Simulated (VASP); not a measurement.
# BiSbPd2 (P-6m2) in VASP: notebook

BiSbPd2 is run at these levels: PBEsol; tasks: relaxation of cell and atoms.

Everything below comes from runs of VASP 6.6.1. Logs are shortened: lines on timing, memory, paths and dates and some standing lists are left out, and cuts for length are marked.

**1. The cell of the first run**

Symmetry: P-6m2, No. 187, hexagonal system. Conventional cell: a = 4.190 Å, b = 4.190 Å, c = 5.693 Å, α = 90.00°, β = 90.00°, γ = 120.00°. Sb (site symmetry -6m2) has 6 Pd at 2.79 Å and 6 Bi at 3.74 Å within 3.8 Å. Within 3.8 Å of Bi (site symmetry -6m2) lie 6 Pd at 2.83 Å and 6 Sb at 3.74 Å. Pd (site symmetry 3m) has 2 Pd at 2.77 to 2.92 Å and 3 Sb at 2.79 Å and 3 Bi at 2.83 Å within 3.7 Å.

**2. Relaxation of cell and atoms, PBEsol, target pressure 5 GPa, at which the enthalpy is minimised**

The input, INCAR:

```
SYSTEM = BiSbPd2
ALGO = Normal
EDIFF = 1E-7
EDIFFG = -0.02
ENCUT = 600
GGA = PS
IBRION = 2
ISIF = 3
ISMEAR = -1
LASPH = .TRUE.
LCHARG = .FALSE.
LREAL = .FALSE.
LWAVE = .FALSE.
NELM = 80
NSW = 80
PREC = Accurate
PSTRESS = 50.0
SIGMA = 0.15
```

The input, KPOINTS:

```
k-points
0
G
  7 7 4
  0 0 0
```

The input, POSCAR:

```
BiSbPd2
1.0
    4.1900860000      0.0000000000      0.0000000000
   -2.0950430000      3.6287209200      0.0000000000
    0.0000000000      0.0000000000      5.6925030000
Sb Bi Pd
1 1 2
Direct
    0.6666666667      0.3333333333      0.0000000000
    0.0000000000      0.0000000000      0.5000000000
    0.3333333333      0.6666666667      0.7565121900
    0.3333333333      0.6666666667      0.2434878100
```

Potentials or basis: VASP PAW PBE potentials, release 64 (Sb, Bi_d, Pd).

The run is started by

```sh
> cat potpaw_PBE.64/Sb/POTCAR potpaw_PBE.64/Bi_d/POTCAR potpaw_PBE.64/Pd/POTCAR > POTCAR
> mpirun -np 1 vasp_std > vasp.out
```

OUTCAR:

```text
SYSTEM = BiSbPd2
   EDIFF = 1E-7
   EDIFFG = -0.02
   ENCUT = 600
   GGA = PS
   IBRION = 2
   ISIF = 3
   ISMEAR = -1
   LASPH = .TRUE.
   LREAL = .FALSE.
   NELM = 80
   NSW = 80
   PREC = Accurate
   PSTRESS = 50.0

 ion  position               nearest neighbor table
   1  0.667  0.333  0.000-   3 2.79   4 2.79   3 2.79   4 2.79   3 2.79   4 2.79   2 3.74   2 3.74
                             2 3.74   2 3.74   2 3.74   2 3.74
   2  0.000  0.000  0.500-   3 2.83   4 2.83   3 2.83   4 2.83   3 2.83   4 2.83   1 3.74   1 3.74
                             1 3.74   1 3.74   1 3.74   1 3.74
   3  0.333  0.667  0.757-   4 2.77   1 2.79   1 2.79   1 2.79   2 2.83   2 2.83   2 2.83   4 2.92

   4  0.333  0.667  0.243-   3 2.77   1 2.79   1 2.79   1 2.79   2 2.83   2 2.83   2 2.83   3 2.92

  LATTYP: Found a hexagonal cell.
 ALAT       =     4.1900860000
 C/A-ratio  =     1.3585647168

  Lattice vectors:

 A1 = (   4.1900860000,   0.0000000000,   0.0000000000)
 A2 = (  -2.0950430000,   3.6287209200,   0.0000000000)
 A3 = (   0.0000000000,   0.0000000000,   5.6925030000)

Analysis of symmetry for initial positions (statically):
=====================================================================
 Subroutine PRICEL returns:
 Original cell was already a primitive cell.

 Routine SETGRP: Setting up the symmetry group for a
 hexagonal supercell.

 Subroutine GETGRP returns: Found 12 space group operations
 (whereof 12 operations were pure point group operations)
 out of a pool of 24 trial point group operations.

The static configuration has the point symmetry D_3h.

Analysis of symmetry for dynamics (positions and initial velocities):
=====================================================================
 Subroutine PRICEL returns:
 Original cell was already a primitive cell.

 Routine SETGRP: Setting up the symmetry group for a
 hexagonal supercell.

 Subroutine GETGRP returns: Found 12 space group operations
 (whereof 12 operations were pure point group operations)
 out of a pool of 24 trial point group operations.

The dynamic configuration has the point symmetry D_3h.

 Subroutine INISYM returns: Found 12 space group operations
 (whereof 12 operations are pure point group operations),
 and found     1 'primitive' translations

----------------------------------------------------------------------------------------

                                     Primitive cell

  volume of cell :      86.5525

  direct lattice vectors                    reciprocal lattice vectors
     4.190086000  0.000000000  0.000000000     0.238658586  0.137789599  0.000000000
    -2.095043000  3.628720920  0.000000000     0.000000000  0.275579198  0.000000000
     0.000000000  0.000000000  5.692503000     0.000000000  0.000000000  0.175669648

  length of vectors
     4.190086000  4.190086000  5.692503000     0.275579198  0.275579198  0.175669648

  position of ions in fractional coordinates (direct lattice)
     0.666666667  0.333333333  0.000000000
     0.000000000  0.000000000  0.500000000
     0.333333333  0.666666667  0.756512190
     0.333333333  0.666666667  0.243487810

  ion indices of the primitive-cell ions
   primitive index   ion index
                 1           1
                 2           2
                 3           3
                 4           4

----------------------------------------------------------------------------------------

 KPOINTS: k-points

Automatic generation of k-mesh.
 Grid dimensions read from file:
 generate k-points for:    7    7    4

 Generating k-lattice:

  Cartesian coordinates                     Fractional coordinates (reciprocal lattice)
     0.034094084  0.019684228  0.000000000     0.142857143  0.000000000  0.000000000
     0.000000000  0.039368457  0.000000000     0.000000000  0.142857143  0.000000000
     0.000000000  0.000000000  0.043917412     0.000000000  0.000000000  0.250000000

  Length of vectors
     0.039368457  0.039368457  0.043917412

  Shift w.r.t. Gamma in fractional coordinates (k-lattice)
     0.000000000  0.000000000  0.000000000

 Subroutine IBZKPT returns following result:
 ===========================================

 Found     24 irreducible k-points:

 Following reciprocal coordinates:
            Coordinates               Weight
  0.000000  0.000000  0.000000      1.000000
  0.142857  0.000000  0.000000      6.000000
  0.285714  0.000000  0.000000      6.000000
  0.428571  0.000000  0.000000      6.000000
  0.142857  0.142857  0.000000      6.000000
  0.285714  0.142857  0.000000     12.000000
[... 16 lines left out ...]
  0.428571  0.142857  0.500000      6.000000
  0.285714  0.285714  0.500000      6.000000
   k-points           NKPTS =     24   k-points in BZ     NKDIM =     24   number of bands    NBANDS=     24
   number of dos      NEDOS =    301   number of ions     NIONS =      4
   total plane-waves  NPLWV =  62208
   dimension x,y,z NGX =    36 NGY =   36 NGZ =   48
   dimension x,y,z NGXF=    72 NGYF=   72 NGZF=   96
   ions per type =               1   1   2
   NGX,Y,Z   is equivalent  to a cutoff of  14.28, 14.28, 14.02 a.u.
   NGXF,Y,Z  is equivalent  to a cutoff of  28.57, 28.57, 28.04 a.u.
 SYSTEM =  BiSbPd2
   PREC   = accura    normal or accurate (medium, high low for compatibility)
   ISTART =      0    job   : 0-new  1-cont  2-samecut
   ICHARG =      2    charge: 1-file 2-atom 10-const
   ISPIN  =      1    spin polarized calculation?
   LNONCOLLINEAR =      F non collinear calculations
   LSORBIT =      F    spin-orbit coupling
   LASPH  =      T    aspherical Exc in radial PAW
   ENCUT  =  600.0 eV  44.10 Ry    6.64 a.u.   8.37  8.37 11.37*2*pi/ulx,y,z
   NELM   =     80;   NELMIN=  2; NELMDL= -5     # of ELM steps
   EDIFF  = 0.1E-06   stopping-criterion for ELM
   LREAL  =      F    real-space projection
   EDIFFG = -.2E-01   stopping-criterion for IOM
   NSW    =     80    number of steps for IOM
   IBRION =      2    ionic relax: 0-MD 1-quasi-New 2-CG
   NFREE  =      1    steps in history (QN), initial steepest desc. (CG)
   ISIF   =      3    stress and relaxation
   ISYM   =      2    0-nonsym 1-usesym 2-fastsym
   POTIM  = 0.5000    time-step for ionic-motion
   TEBEG  =    0.0;   TEEND  =   0.0 temperature during run
   PSTRESS=   50.0 pullay stress
   NELECT =      40.0000    total number of electrons
   NUPDOWN=      -1.0000    fix difference up-down
   EMIN   =  10.00;   EMAX   =-10.00  energy-range for DOS
   EFERMI =   0.00;   METHOD = LEGACY
   ISMEAR =    -1;   SIGMA  =   0.15  broadening in eV -4-tet -1-fermi 0-gaus
   EFERMI_NEDOS =   21; number of points for ismear=-14 and -15
   IALGO  =     38    algorithm
   IMIX   =      4    mixing-type and parameters
     AMIX     =   0.40;   BMIX     =  1.00
     AMIX_MAG =   1.60;   BMIX_MAG =  1.00
  volume/ion in A,a.u.               =      21.64       146.02
  Fermi-wavevector in a.u.,A,eV,Ry     =   1.265712  2.391849 21.796899  1.602027
  Thomas-Fermi vector in A             =   2.398951
   LORBIT       =      0    0 simple, 1 ext, 2 COOP (PROOUT), +10 PAW based schemes
   GGA     = PS    functional components
   LHFCALC =     F    Hartree Fock is set to
   AEXX    =    0.0000 exact exchange contribution
   IVDW    =     0    specifies the selected vdW correction
   LEPSILON=     F    determine dielectric tensor
   LRPA    =     F    only Hartree local field effects (RPA)
 conjugate gradient relaxation of ions
 non-spin polarized calculation
  energy-cutoff  :      600.00
  volume of cell :       86.55
 maximum number of plane-waves:      2933
 NGX is ok and might be reduce to    36
   NGX = 17   NGY = 17   NGZ = 23

--------------------------------------- Ionic step        1  -------------------------------------------

 number of electron      40.0000007 magnetization

 Free energy of the ion-electron system (eV)
  ---------------------------------------------------
  ext. energy  EPLUGINS =         0.00000000
  ---------------------------------------------------
  free energy    TOTEN  =       -22.39847915 eV

  energy without entropy =      -22.26571304  energy(sigma->0) =      -22.33209610

------------------------ aborting loop because EDIFF is reached ----------------------------------------

  FORCE on cell =-STRESS in cart. coord.  units (eV):
  Direction    XX          YY          ZZ          XY          YZ          ZX
  --------------------------------------------------------------------------------------
  -------------------------------------------------------------------------------------
  Total       -1.1117288     -1.1117288     -1.5896409      0.0000000      0.0000000      0.0000000
  in kB      -20.5792555    -20.5792555    -29.4259059      0.0000000      0.0000000      0.0000000
  external PRESSURE =     -73.5281390 kB  Pullay stress =      50.0000000 kB
[... 25 lines left out ...]
  enthalpy is  TOTEN    =       -19.6973882786 eV   P V=        2.7010908727

--------------------------------------- Ionic step        2  -------------------------------------------

 number of electron      40.0000004 magnetization

 E-fermi :  11.1505     XC(G=0): -12.1507

 val. band max:       11.0878577666   @ k =   0.2857   0.0000   0.2500
 cond. band min:      11.1571526289   @ k =   0.0000   0.0000   0.0000
 fundamental gap:      0.0692948622
 Fermi energy:        11.1504606923

 k-point     1 :       0.0000    0.0000    0.0000
  band No.  band energies     occupation
      1     -11.9340      2.00000
      2     -11.9340      2.00000
      3     -11.9314      2.00000
      4     -11.9314      2.00000
      5     -11.9148      2.00000
      6      -2.5198      2.00000
[... 914 lines left out ...]
  enthalpy is  TOTEN    =       -19.8249832170 eV   P V=        2.5423527874

--------------------------------------- Ionic step        9  -------------------------------------------

 number of electron      39.9999995 magnetization

 Free energy of the ion-electron system (eV)
  ---------------------------------------------------
  ext. energy  EPLUGINS =         0.00000000
  ---------------------------------------------------
  free energy    TOTEN  =       -22.36529816 eV

  energy without entropy =      -22.23608983  energy(sigma->0) =      -22.30069399

 E-fermi :   9.6916     XC(G=0): -11.6894

 val. band max:        9.6839629127   @ k =   0.1429   0.0000   0.2500
 cond. band min:       9.7071382725   @ k =   0.4286   0.0000   0.2500
 fundamental gap:      0.0231753598
 Fermi energy:         9.6915881668

 k-point     1 :       0.0000    0.0000    0.0000
  band No.  band energies     occupation
      1     -13.1741      2.00000
      2     -13.1741      2.00000
      3     -13.1663      2.00000
      4     -13.1663      2.00000
      5     -13.1614      2.00000
      6      -3.2154      2.00000
[... 668 lines left out ...]
  FREE ENERGIE OF THE ION-ELECTRON SYSTEM (eV)
  ---------------------------------------------------
  free  energy   TOTEN  =       -22.3652981600 eV

  energy  without entropy=      -22.2360898296  energy(sigma->0) =      -22.30069399

  enthalpy is  TOTEN    =       -19.8250954481 eV   P V=        2.5402027119

 reached required accuracy - stopping structural energy minimisation
```

Wall time 2.6 min (1 thread of Intel Xeon 6975P-C (Granite Rapids), shared host); peak memory 0.31 GiB.

Results:

```
Free energy                                                : -22.3653 eV
Relaxed volume                                             : 20.35 Å³/atom
Relaxed cell                                               : a = 4.121 Å, b = 4.121 Å, c = 5.535 Å, α = 90.00°, β = 90.00°, γ = 120.00°
Space group after relaxing (to 0.1 Å)                      : P-6m2 (No. 187)
Energy change on relaxing (the run minimises the enthalpy) : +8.3 meV/atom
Ionic steps                                                : 9
Pressure after relaxing                                    : 5.0 GPa
Largest force after relaxing                               : 0.013 eV/Å
Band gap on the k mesh                                     : zero (bands 20 and 21 overlap by 3.77 eV)
```

Forces on the atoms (eV/Å):
```
Sb   0.000  0.000  0.000
Bi   0.000  0.000  0.000
Pd   0.000  0.000 -0.013
Pd   0.000  0.000  0.013
```

Step by step:
```
step  energy change (eV)  largest force (eV/Å)  pressure (GPa)  volume (Å³)
   1              0.0000                0.0649           -2.35        86.55
   2              0.5230                0.1841           19.59        74.70
   3              0.0317                0.0119            4.83        81.48
   4              0.0347                0.0139            5.01        81.38
   5              0.0379                0.0158            5.18        81.28
   6              0.0300                0.0141            4.78        81.51
   7              0.0291                0.0139            4.73        81.54
   8              0.0311                0.0139            4.86        81.47
   9              0.0332                0.0135            4.99        81.40
```

Final structure:
```yaml
crystal:
  lattice:
    - [4.12075, 0.00000, 0.00000]
    - [-2.06037, 3.56867, 0.00000]
    - [0.00000, 0.00000, 5.53511]
  atoms:
    - { symbol: Sb, position: [0.66667, 0.33333, 0.00000] }
    - { symbol: Bi, position: [0.00000, 0.00000, 0.50000] }
    - { symbol: Pd, position: [0.33333, 0.66667, 0.75636] }
    - { symbol: Pd, position: [0.33333, 0.66667, 0.24364] }
```

Caveat: the cell is relaxed towards a set pressure, so the run minimises the enthalpy, not the energy; the PAW data sets were made with another functional, which shifts forces and pressure a little; spin-orbit coupling is left out, which moves the levels of the heavy elements.

**3. Relaxation of cell and atoms, PBEsol, target pressure 10 GPa, at which the enthalpy is minimised**

The input, INCAR:

```
PREC = Accurate
ENCUT = 600
EDIFF = 1E-6
ISMEAR = -1
SIGMA = 0.15
LREAL = F
LASPH = T
NELM = 100
ALGO = Normal
ISIF = 3
LWAVE = F
LCHARG = F
GGA = PS
IBRION = 2
NSW = 80
EDIFFG = -0.02
PSTRESS = 100.0
```

The input, KPOINTS:

```
regular mesh
0
Gamma
  7 7 4
```

POSCAR is that of step 2.

Potentials or basis: VASP PAW PBE potentials, release 64 (Sb, Bi_d, Pd).

The run is started by

```sh
> cat potpaw_PBE.64/Sb/POTCAR potpaw_PBE.64/Bi_d/POTCAR potpaw_PBE.64/Pd/POTCAR > POTCAR
> mpirun -np 1 vasp_std > vasp.out
```

It took 2.1 min on 1 thread of Intel Xeon 6975P-C (Granite Rapids), shared host; peak memory 0.3 GiB.

The run converged. Its results:

```
Free energy                                                : -22.2401 eV
Relaxed volume                                             : 19.67 Å³/atom
Relaxed cell                                               : a = 4.072 Å, b = 4.072 Å, c = 5.481 Å, α = 90.00°, β = 90.00°, γ = 120.00°
Space group after relaxing (to 0.1 Å)                      : P-6m2 (No. 187)
Energy change on relaxing (the run minimises the enthalpy) : +39.6 meV/atom
Ionic steps                                                : 9
Pressure after relaxing                                    : 10.0 GPa
Largest force after relaxing                               : 0.019 eV/Å
Band gap on the k mesh                                     : zero (bands 20 and 21 overlap by 3.94 eV)
```

Forces in eV/Å, atoms in the order of the input:
```
Sb   0.000  0.000  0.000
Bi   0.000  0.000  0.000
Pd   0.000  0.000  0.019
Pd   0.000  0.000 -0.019
```

Step by step:
| step | energy change (eV) | largest force (eV/Å) | pressure (GPa) | volume (Å³) |
| --- | --- | --- | --- | --- |
| 1 | 0.0000 | 0.0650 | -2.35 | 86.55 |
| 2 | 1.9972 | 0.3999 | 46.69 | 67.29 |
| 3 | 0.1385 | 0.0390 | 9.33 | 79.04 |
| 4 | 0.1542 | 0.0443 | 9.87 | 78.77 |
| 5 | 0.1636 | 0.0472 | 10.17 | 78.62 |
| 6 | 0.1499 | 0.0153 | 9.73 | 78.84 |
| 7 | 0.1500 | 0.0162 | 9.74 | 78.84 |
| 8 | 0.1544 | 0.0029 | 9.88 | 78.76 |
| 9 | 0.1584 | 0.0189 | 10.02 | 78.70 |

Final structure:
```xyz
4
Lattice="4.0718 0.0000 0.0000 -2.0359 3.5263 0.0000 0.0000 0.0000 5.4808" Properties=species:S:1:pos:R:3 pbc="T T T"
Sb    2.0359    1.1754    0.0000
Bi    0.0000    0.0000    2.7404
Pd    0.0000    2.3509    4.1427
Pd    0.0000    2.3509    1.3382
```

Levels at points of the mesh, in eV from the Fermi level:
```csv
k point,band 16,band 17,band 18,band 19,band 20,band 21,band 22,band 23,band 24
"(0.00, 0.00, 0.00)",-2.40,-2.40,0.04,0.73,0.73,2.89,3.10,3.39,3.39
"(0.00, 0.00, 0.50)",-3.33,-3.33,-0.76,-0.40,2.34,2.34,2.71,2.71,5.14
```

Caveat: the cell is relaxed towards a set pressure, so the run minimises the enthalpy, not the energy; the PAW data sets were made with another functional, which shifts forces and pressure a little; spin-orbit coupling is left out, which moves the levels of the heavy elements.

**4. Relaxation of cell and atoms, PBEsol, target pressure 20 GPa, at which the enthalpy is minimised**

The input, INCAR:

```
ALGO = Normal
EDIFF = 1E-6
EDIFFG = -0.02
ENCUT = 600
GGA = PS
IBRION = 2
ISIF = 3
ISMEAR = -1
LASPH = T
LCHARG = F
LREAL = F
LWAVE = F
NELM = 60
NSW = 80
PREC = Accurate
PSTRESS = 200.0
SIGMA = 0.15
```

The input, KPOINTS:

```
k-points
0
Gamma
  7 7 4
```

POSCAR is that of step 3.

The run is started by

```sh
> cat potpaw_PBE.64/Sb/POTCAR potpaw_PBE.64/Bi_d/POTCAR potpaw_PBE.64/Pd/POTCAR > POTCAR
> mpirun -np 1 vasp_std > vasp.out
```

Run time: 1.7 min. Hardware: 1 thread of Intel Xeon 6975P-C (Granite Rapids), shared host; peak memory 0.31 GiB.

Results (log left out):

```yaml
Free_energy: -21.8558 eV
Relaxed_volume: 18.63 Å³/atom
Relaxed_cell: a = 3.991 Å, b = 3.991 Å, c = 5.404 Å, α = 90.00°, β = 90.00°, γ = 120.00°
Space_group_after_relaxing_to_0.1_Å: P-6m2 (No. 187)
Energy_change_on_relaxing_the_run_minimises_the_enthalpy: +135.7 meV/atom
Ionic_steps: 6
Pressure_after_relaxing: 20.0 GPa
Band_gap_on_the_k_mesh: zero (bands 20 and 21 overlap by 4.21 eV)
```

Stress tensor (GPa, compression positive):
```
20.11  0.00  0.00
 0.00 20.11  0.00
 0.00  0.00 19.84
```

Step by step:
```csv
step,energy change (eV),largest force (eV/Å),pressure (GPa),volume (Å³)
1,0.0000,0.0650,-2.35,86.55
2,9.7321,1.0727,159.30,53.98
3,0.4091,0.0810,16.92,75.69
4,0.4898,0.0964,18.82,74.97
5,0.5423,0.1062,20.01,74.54
6,0.5427,0.0007,20.02,74.53
```

Final structure:
```
CELL_PARAMETERS angstrom
3.99055 0.00000 0.00000
-1.99527 3.45591 0.00000
0.00000 0.00000 5.40420
ATOMIC_POSITIONS crystal
Sb 0.66667 0.33333 0.00000
Bi 0.00000 0.00000 0.50000
Pd 0.33333 0.66667 0.75581
Pd 0.33333 0.66667 0.24419
```

Levels at points of the mesh, in eV from the Fermi level:
```csv
k point,band 17,band 18,band 19,band 20,band 21,band 22,band 23,band 24
"(0.00, 0.00, 0.00)",-2.65,-0.02,0.75,0.75,2.87,3.21,3.60,3.60
"(0.00, 0.00, 0.50)",-3.63,-0.75,-0.37,2.47,2.47,2.86,2.86,5.08
```

Caveat: the cell is relaxed towards a set pressure, so the run minimises the enthalpy, not the energy; the PAW data sets were made with another functional, which shifts forces and pressure a little; spin-orbit coupling is left out, which moves the levels of the heavy elements.

**5. The runs side by side**

| cell | gap on the mesh (eV) | pressure (GPa) | largest force (eV/Å) |
| --- | --- | --- | --- |
| relaxed to 5 GPa | none | 5.0 | 0.01 |
| relaxed to 10 GPa | none | 10.0 | 0.02 |
| relaxed to 20 GPa | none | 20.0 | - |

Alike in all rows: task relaxation of cell and atoms; level PBEsol; potentials or basis VASP PAW PBE potentials, release 64 (Sb, Bi_d, Pd); no spin polarisation; k mesh 7 × 7 × 4; cutoff (eV) 600; smearing fermi-dirac 0.15 eV.

Caveats: the cell is relaxed towards a set pressure, so the run minimises the enthalpy, not the energy; the PAW data sets were made with another functional, which shifts forces and pressure a little; spin-orbit coupling is left out, which moves the levels of the heavy elements.

Absolute energies hang on the potentials; compare differences alone.

The gap in the log of VASP goes by the Fermi energy; the results here count the filled bands.